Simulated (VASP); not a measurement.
# SbPd (P6_3/mmc) in VASP: single point with r2SCAN

Aim: the single point of SbPd with r2SCAN.

Everything below comes from runs of VASP 6.6.1. Logs are shortened: lines on timing, memory, paths and dates and some standing lists are left out, and cuts for length are marked.

### 1 The cell of the first run

Symmetry: P6_3/mmc, No. 194, hexagonal system. The conventional cell has a = 3.955 Å, b = 3.955 Å, c = 5.341 Å, α = 90.00°, β = 90.00°, γ = 120.00°. Sb (site symmetry -6m2) has 6 Pd at 2.65 Å and 6 Sb at 3.51 Å within 3.6 Å. Within 3.5 Å of Pd (site symmetry -3m) lie 6 Sb at 2.65 Å and 2 Pd at 2.67 Å.

### 2 Single point, r2SCAN (strained)

The input, POSCAR:

```
SbPd
1.0
    3.9550210721      0.0000000000      0.0000000000
   -1.9775105361      3.4251487210      0.0000000000
    0.0000000000      0.0000000000      5.3405785000
Sb Pd
2 2
Direct
    0.3333333333      0.6666666667      0.2500000000
    0.6666666667      0.3333333333      0.7500000000
    0.0000000000      0.0000000000      0.0000000000
    0.0000000000      0.0000000000      0.5000000000
```

The input, INCAR.step1:

```
PREC = Accurate
ENCUT = 520
ISMEAR = 0
SIGMA = 0.1
LREAL = False
LASPH = True
NELM = 100
NBANDS = 23
GGA = PE
ALGO = Normal
EDIFF = 1E-4
LWAVE = True
LCHARG = False
```

The input, INCAR.step2:

```
PREC = Accurate
ENCUT = 520
EDIFF = 1E-6
ISMEAR = 0
SIGMA = 0.1
LREAL = False
LASPH = True
NELM = 100
ALGO = Normal
ISIF = 2
LWAVE = False
LCHARG = True
METAGGA = R2SCAN
LMIXTAU = True
LELF = True
LVHAR = True
NBANDS = 23
ISTART = 1
```

The input, KPOINTS:

```
regular mesh
0
Gamma
  12 12 8
```

Potentials or basis: VASP PAW PBE potentials, release 64 (Sb, Pd).

Launch:

```sh
$ cat potpaw_PBE.64/Sb/POTCAR potpaw_PBE.64/Pd/POTCAR > POTCAR
$ cp INCAR.step1 INCAR
$ mpirun -np 1 vasp_std > vasp.out
$ cp INCAR.step2 INCAR
$ mpirun -np 1 vasp_std > vasp.out
```

OUTCAR:

```text
PREC = Accurate
   ENCUT = 520
   EDIFF = 1E-6
   ISMEAR = 0
   LREAL = False
   LASPH = True
   NELM = 100
   ISIF = 2
   METAGGA = R2SCAN
   ISTART = 1

 ion  position               nearest neighbor table
   1  0.333  0.667  0.250-   3 2.65   4 2.65   3 2.65   4 2.65   3 2.65   4 2.65   2 3.51   2 3.51
                             2 3.51   2 3.51   2 3.51   2 3.51
   2  0.667  0.333  0.750-   3 2.65   4 2.65   3 2.65   4 2.65   3 2.65   4 2.65   1 3.51   1 3.51
                             1 3.51   1 3.51   1 3.51   1 3.51
   3  0.000  0.000  0.000-   1 2.65   2 2.65   2 2.65   1 2.65   2 2.65   1 2.65   4 2.67   4 2.67

   4  0.000  0.000  0.500-   1 2.65   2 2.65   2 2.65   1 2.65   2 2.65   1 2.65   3 2.67   3 2.67

  LATTYP: Found a hexagonal cell.
 ALAT       =     3.9550210721
 C/A-ratio  =     1.3503287094

  Lattice vectors:

 A1 = (   3.9550210721,   0.0000000000,   0.0000000000)
 A2 = (  -1.9775105361,   3.4251487210,   0.0000000000)
 A3 = (   0.0000000000,   0.0000000000,   5.3405785000)

Analysis of symmetry for initial positions (statically):
=====================================================================
 Subroutine PRICEL returns:
 Original cell was already a primitive cell.

 Routine SETGRP: Setting up the symmetry group for a
 hexagonal supercell.

 Subroutine GETGRP returns: Found 24 space group operations
 (whereof 12 operations were pure point group operations)
 out of a pool of 24 trial point group operations.

The static configuration has the point symmetry D_3d.
 The point group associated with its full space group is D_6h.

Analysis of symmetry for dynamics (positions and initial velocities):
=====================================================================
 Subroutine PRICEL returns:
 Original cell was already a primitive cell.

 Routine SETGRP: Setting up the symmetry group for a
 hexagonal supercell.

 Subroutine GETGRP returns: Found 24 space group operations
 (whereof 12 operations were pure point group operations)
 out of a pool of 24 trial point group operations.

The dynamic configuration has the point symmetry D_3d.
 The point group associated with its full space group is D_6h.

 Subroutine INISYM returns: Found 24 space group operations
 (whereof 12 operations are pure point group operations),
 and found     1 'primitive' translations

----------------------------------------------------------------------------------------

                                     Primitive cell

  volume of cell :      72.3463

  direct lattice vectors                    reciprocal lattice vectors
     3.955021072  0.000000000  0.000000000     0.252843153  0.145979063  0.000000000
    -1.977510536  3.425148721  0.000000000     0.000000000  0.291958125  0.000000000
     0.000000000  0.000000000  5.340578500     0.000000000  0.000000000  0.187245633

  length of vectors
     3.955021072  3.955021072  5.340578500     0.291958125  0.291958125  0.187245633

  position of ions in fractional coordinates (direct lattice)
     0.333333333  0.666666667  0.250000000
     0.666666667  0.333333333  0.750000000
     0.000000000  0.000000000  0.000000000
     0.000000000  0.000000000  0.500000000

  ion indices of the primitive-cell ions
   primitive index   ion index
                 1           1
                 2           2
                 3           3
                 4           4

----------------------------------------------------------------------------------------

 KPOINTS: regular mesh

Automatic generation of k-mesh.
 Grid dimensions read from file:
 generate k-points for:   12   12    8

 Generating k-lattice:

  Cartesian coordinates                     Fractional coordinates (reciprocal lattice)
     0.021070263  0.012164922  0.000000000     0.083333333 -0.000000000  0.000000000
     0.000000000  0.024329844  0.000000000     0.000000000  0.083333333  0.000000000
     0.000000000  0.000000000  0.023405704     0.000000000  0.000000000  0.125000000

  Length of vectors
     0.024329844  0.024329844  0.023405704

  Shift w.r.t. Gamma in fractional coordinates (k-lattice)
     0.000000000  0.000000000  0.000000000

 Subroutine IBZKPT returns following result:
 ===========================================

 Found     95 irreducible k-points:

 Following reciprocal coordinates:
            Coordinates               Weight
  0.000000  0.000000  0.000000      1.000000
  0.083333 -0.000000  0.000000      6.000000
  0.166667 -0.000000  0.000000      6.000000
  0.250000  0.000000  0.000000      6.000000
  0.333333  0.000000  0.000000      6.000000
  0.416667  0.000000  0.000000      6.000000
[... 16 lines left out ...]
  0.250000  0.000000  0.125000     12.000000
  0.333333  0.000000  0.125000     12.000000
 [... further k-points ...]
   k-points           NKPTS =     95   k-points in BZ     NKDIM =     95   number of bands    NBANDS=     23
   number of dos      NEDOS =    301   number of ions     NIONS =      4
   total plane-waves  NPLWV =  36000
   dimension x,y,z NGX =    30 NGY =   30 NGZ =   40
   dimension x,y,z NGXF=    60 NGYF=   60 NGZF=   80
   ions per type =               2   2
   NGX,Y,Z   is equivalent  to a cutoff of  12.61, 12.61, 12.45 a.u.
   NGXF,Y,Z  is equivalent  to a cutoff of  25.22, 25.22, 24.90 a.u.
 SYSTEM =  unknown system
   PREC   = accura    normal or accurate (medium, high low for compatibility)
   ISTART =      1    job   : 0-new  1-cont  2-samecut
   ICHARG =      0    charge: 1-file 2-atom 10-const
   ISPIN  =      1    spin polarized calculation?
   LNONCOLLINEAR =      F non collinear calculations
   LSORBIT =      F    spin-orbit coupling
   LASPH  =      T    aspherical Exc in radial PAW
   ENCUT  =  520.0 eV  38.22 Ry    6.18 a.u.   7.35  7.35  9.93*2*pi/ulx,y,z
   NELM   =    100;   NELMIN=  2; NELMDL=  0     # of ELM steps
   EDIFF  = 0.1E-05   stopping-criterion for ELM
   LREAL  =      F    real-space projection
   EDIFFG = 0.1E-04   stopping-criterion for IOM
   NSW    =      0    number of steps for IOM
   IBRION =     -1    ionic relax: 0-MD 1-quasi-New 2-CG
   NFREE  =      0    steps in history (QN), initial steepest desc. (CG)
   ISIF   =      2    stress and relaxation
   ISYM   =      2    0-nonsym 1-usesym 2-fastsym
   POTIM  = 0.5000    time-step for ionic-motion
   TEBEG  =    0.0;   TEEND  =   0.0 temperature during run
   PSTRESS=    0.0 pullay stress
   NELECT =      30.0000    total number of electrons
   NUPDOWN=      -1.0000    fix difference up-down
   EMIN   =  10.00;   EMAX   =-10.00  energy-range for DOS
   EFERMI =   0.00;   METHOD = LEGACY
   ISMEAR =     0;   SIGMA  =   0.10  broadening in eV -4-tet -1-fermi 0-gaus
   EFERMI_NEDOS =   21; number of points for ismear=-14 and -15
   IALGO  =     38    algorithm
   IMIX   =      4    mixing-type and parameters
     AMIX     =   0.40;   BMIX     =  1.00
     AMIX_MAG =   1.60;   BMIX_MAG =  1.00
  volume/ion in A,a.u.               =      18.09       122.05
  Fermi-wavevector in a.u.,A,eV,Ry     =   1.220796  2.306970 20.277343  1.490343
  Thomas-Fermi vector in A             =   2.356001
   LORBIT       =      0    0 simple, 1 ext, 2 COOP (PROOUT), +10 PAW based schemes
   METAGGA = R2SCAN    functional components
   LHFCALC =     F    Hartree Fock is set to
   AEXX    =    0.0000 exact exchange contribution
   IVDW    =     0    specifies the selected vdW correction
   LEPSILON=     F    determine dielectric tensor
   LRPA    =     F    only Hartree local field effects (RPA)
 non-spin polarized calculation
 Gauss-broadening in eV      SIGMA  =   0.10
  energy-cutoff  :      520.00
  volume of cell :       72.35
 maximum number of plane-waves:      1976
 NGX is ok and might be reduce to    30
   NGX = 15   NGY = 15   NGZ = 19

 number of electron      29.9999986 magnetization

 Free energy of the ion-electron system (eV)
  ---------------------------------------------------
  ext. energy  EPLUGINS =         0.00000000
  ---------------------------------------------------
  free energy    TOTEN  =       -98.46977621 eV

  energy without entropy =      -98.46519832  energy(sigma->0) =      -98.46748727

 E-fermi :  11.3885     XC(G=0): -12.6892

 val. band max:       11.3803867676   @ k =   0.1667   0.0833   0.2500
 cond. band min:      11.4101967760   @ k =   0.0833   0.0833   0.1250
 fundamental gap:      0.0298100084
 Fermi energy:        11.3885288809

 k-point     1 :       0.0000    0.0000    0.0000
  band No.  band energies     occupation
      1      -2.3060      2.00000
      2       2.0567      2.00000
      3       3.9848      2.00000
      4       4.9021      2.00000
      5       4.9021      2.00000
      6       5.4129      2.00000
[... 15 lines left out ...]
     22      18.6076      0.00000
     23      20.6771      0.00000

 k-point     2 :       0.0833   -0.0000    0.0000
  band No.  band energies     occupation
      1      -2.2116      2.00000
      2       1.9477      2.00000
      3       4.0953      2.00000
      4       4.9315      2.00000
      5       5.0663      2.00000
      6       5.4054      2.00000
[... 15 lines left out ...]
     22      19.1289      0.00000
     23      19.8490      0.00000

 k-point     3 :       0.1667   -0.0000    0.0000
  band No.  band energies     occupation
      1      -1.9330      2.00000
      2       1.6878      2.00000
      3       4.4181      2.00000
      4       5.0028      2.00000
      5       5.3645      2.00000
      6       5.4605      2.00000
[... 15 lines left out ...]
     22      18.9125      0.00000
     23      19.2032      0.00000
[... 495 lines left out ...]
 k-point    23 :       0.2500    0.0000    0.1250
  band No.  band energies     occupation
      1      -1.4078      2.00000
      2       1.2220      2.00000
      3       4.7402      2.00000
      4       5.1312      2.00000
      5       5.2980      2.00000
      6       5.7778      2.00000
[... 15 lines left out ...]
     22      19.2459      0.00000
     23      19.6070      0.00000

 k-point    24 :       0.3333    0.0000    0.1250
  band No.  band energies     occupation
      1      -0.8382      2.00000
      2       1.0059      2.00000
      3       4.6778      2.00000
      4       5.1473      2.00000
      5       5.2134      2.00000
      6       5.6671      2.00000
[... 15 lines left out ...]
     22      19.2637      0.00000
     23      20.6687      0.00000

 [... further k-points ...]

------------------------ aborting loop because EDIFF is reached ----------------------------------------

  FORCE on cell =-STRESS in cart. coord.  units (eV):
  Direction    XX          YY          ZZ          XY          YZ          ZX
  --------------------------------------------------------------------------------------
  -------------------------------------------------------------------------------------
  Total        9.2329586      9.2329586     10.3946996     -0.0000000      0.0000000      0.0000000
  in kB      204.4725130    204.4725130    230.2003549     -0.0000000      0.0000000      0.0000000
  external PRESSURE =     213.0484603 kB  Pullay stress =       0.0000000 kB

 VOLUME and BASIS-vectors are now :
 -----------------------------------------------------------------------------
  energy-cutoff  :      520.00
  volume of cell :       72.35
      direct lattice vectors                 reciprocal lattice vectors
     3.955021072  0.000000000  0.000000000     0.252843153  0.145979063  0.000000000
    -1.977510536  3.425148721  0.000000000     0.000000000  0.291958125  0.000000000
     0.000000000  0.000000000  5.340578500     0.000000000  0.000000000  0.187245633

 POSITION                                       TOTAL-FORCE (eV/Angst)
 -----------------------------------------------------------------------------------
     -0.00000      2.28343      1.33514         0.000000     -0.000000      0.000000
      1.97751      1.14172      4.00543        -0.000000      0.000000      0.000000
      0.00000      0.00000      0.00000        -0.000000      0.000000      0.000000
      0.00000      0.00000      2.67029         0.000000      0.000000      0.000000
 -----------------------------------------------------------------------------------
    total drift:                                0.000000     -0.000000      0.000000

  FREE ENERGIE OF THE ION-ELECTRON SYSTEM (eV)
  ---------------------------------------------------
  free  energy   TOTEN  =       -98.4697762078 eV

  energy  without entropy=      -98.4651983228  energy(sigma->0) =      -98.46748727
```

It took 5.8 min on 1 thread of AMD EPYC 7R13 (Zen 3), shared host; peak memory 0.26 GiB.

What came out:

```yaml
Free_energy: -98.4698 eV
Pressure: 21.3 GPa
Band_gap_on_the_k_mesh: zero (bands 15 and 16 overlap by 4.88 eV)
```

Stress tensor (GPa, compression positive):
```
20.45  0.00  0.00
 0.00 20.45  0.00
 0.00  0.00 23.02
```

Levels at points of the mesh, in eV from the Fermi level:
```csv
k point,band 13,band 14,band 15,band 16,band 17,band 18
"(0.00, 0.00, 0.00)",-0.09,0.46,0.46,3.10,3.28,3.56
"(0.50, 0.00, 0.00)",-3.02,-2.89,-2.88,-0.47,1.82,4.70
"(0.00, 0.00, 0.50)",-0.34,-0.34,2.59,2.59,2.59,2.59
"(0.50, 0.00, 0.50)",-3.43,-3.43,0.31,0.31,2.33,2.33
```

Caveat: the cell differs from its parent crystal (strained); the cell stands under pressure; the PAW data sets were made with another functional, which shifts forces and pressure a little; spin-orbit coupling is left out, which moves the levels of the heavy elements.

The gap in the log of VASP goes by the Fermi energy; the results here count the filled bands.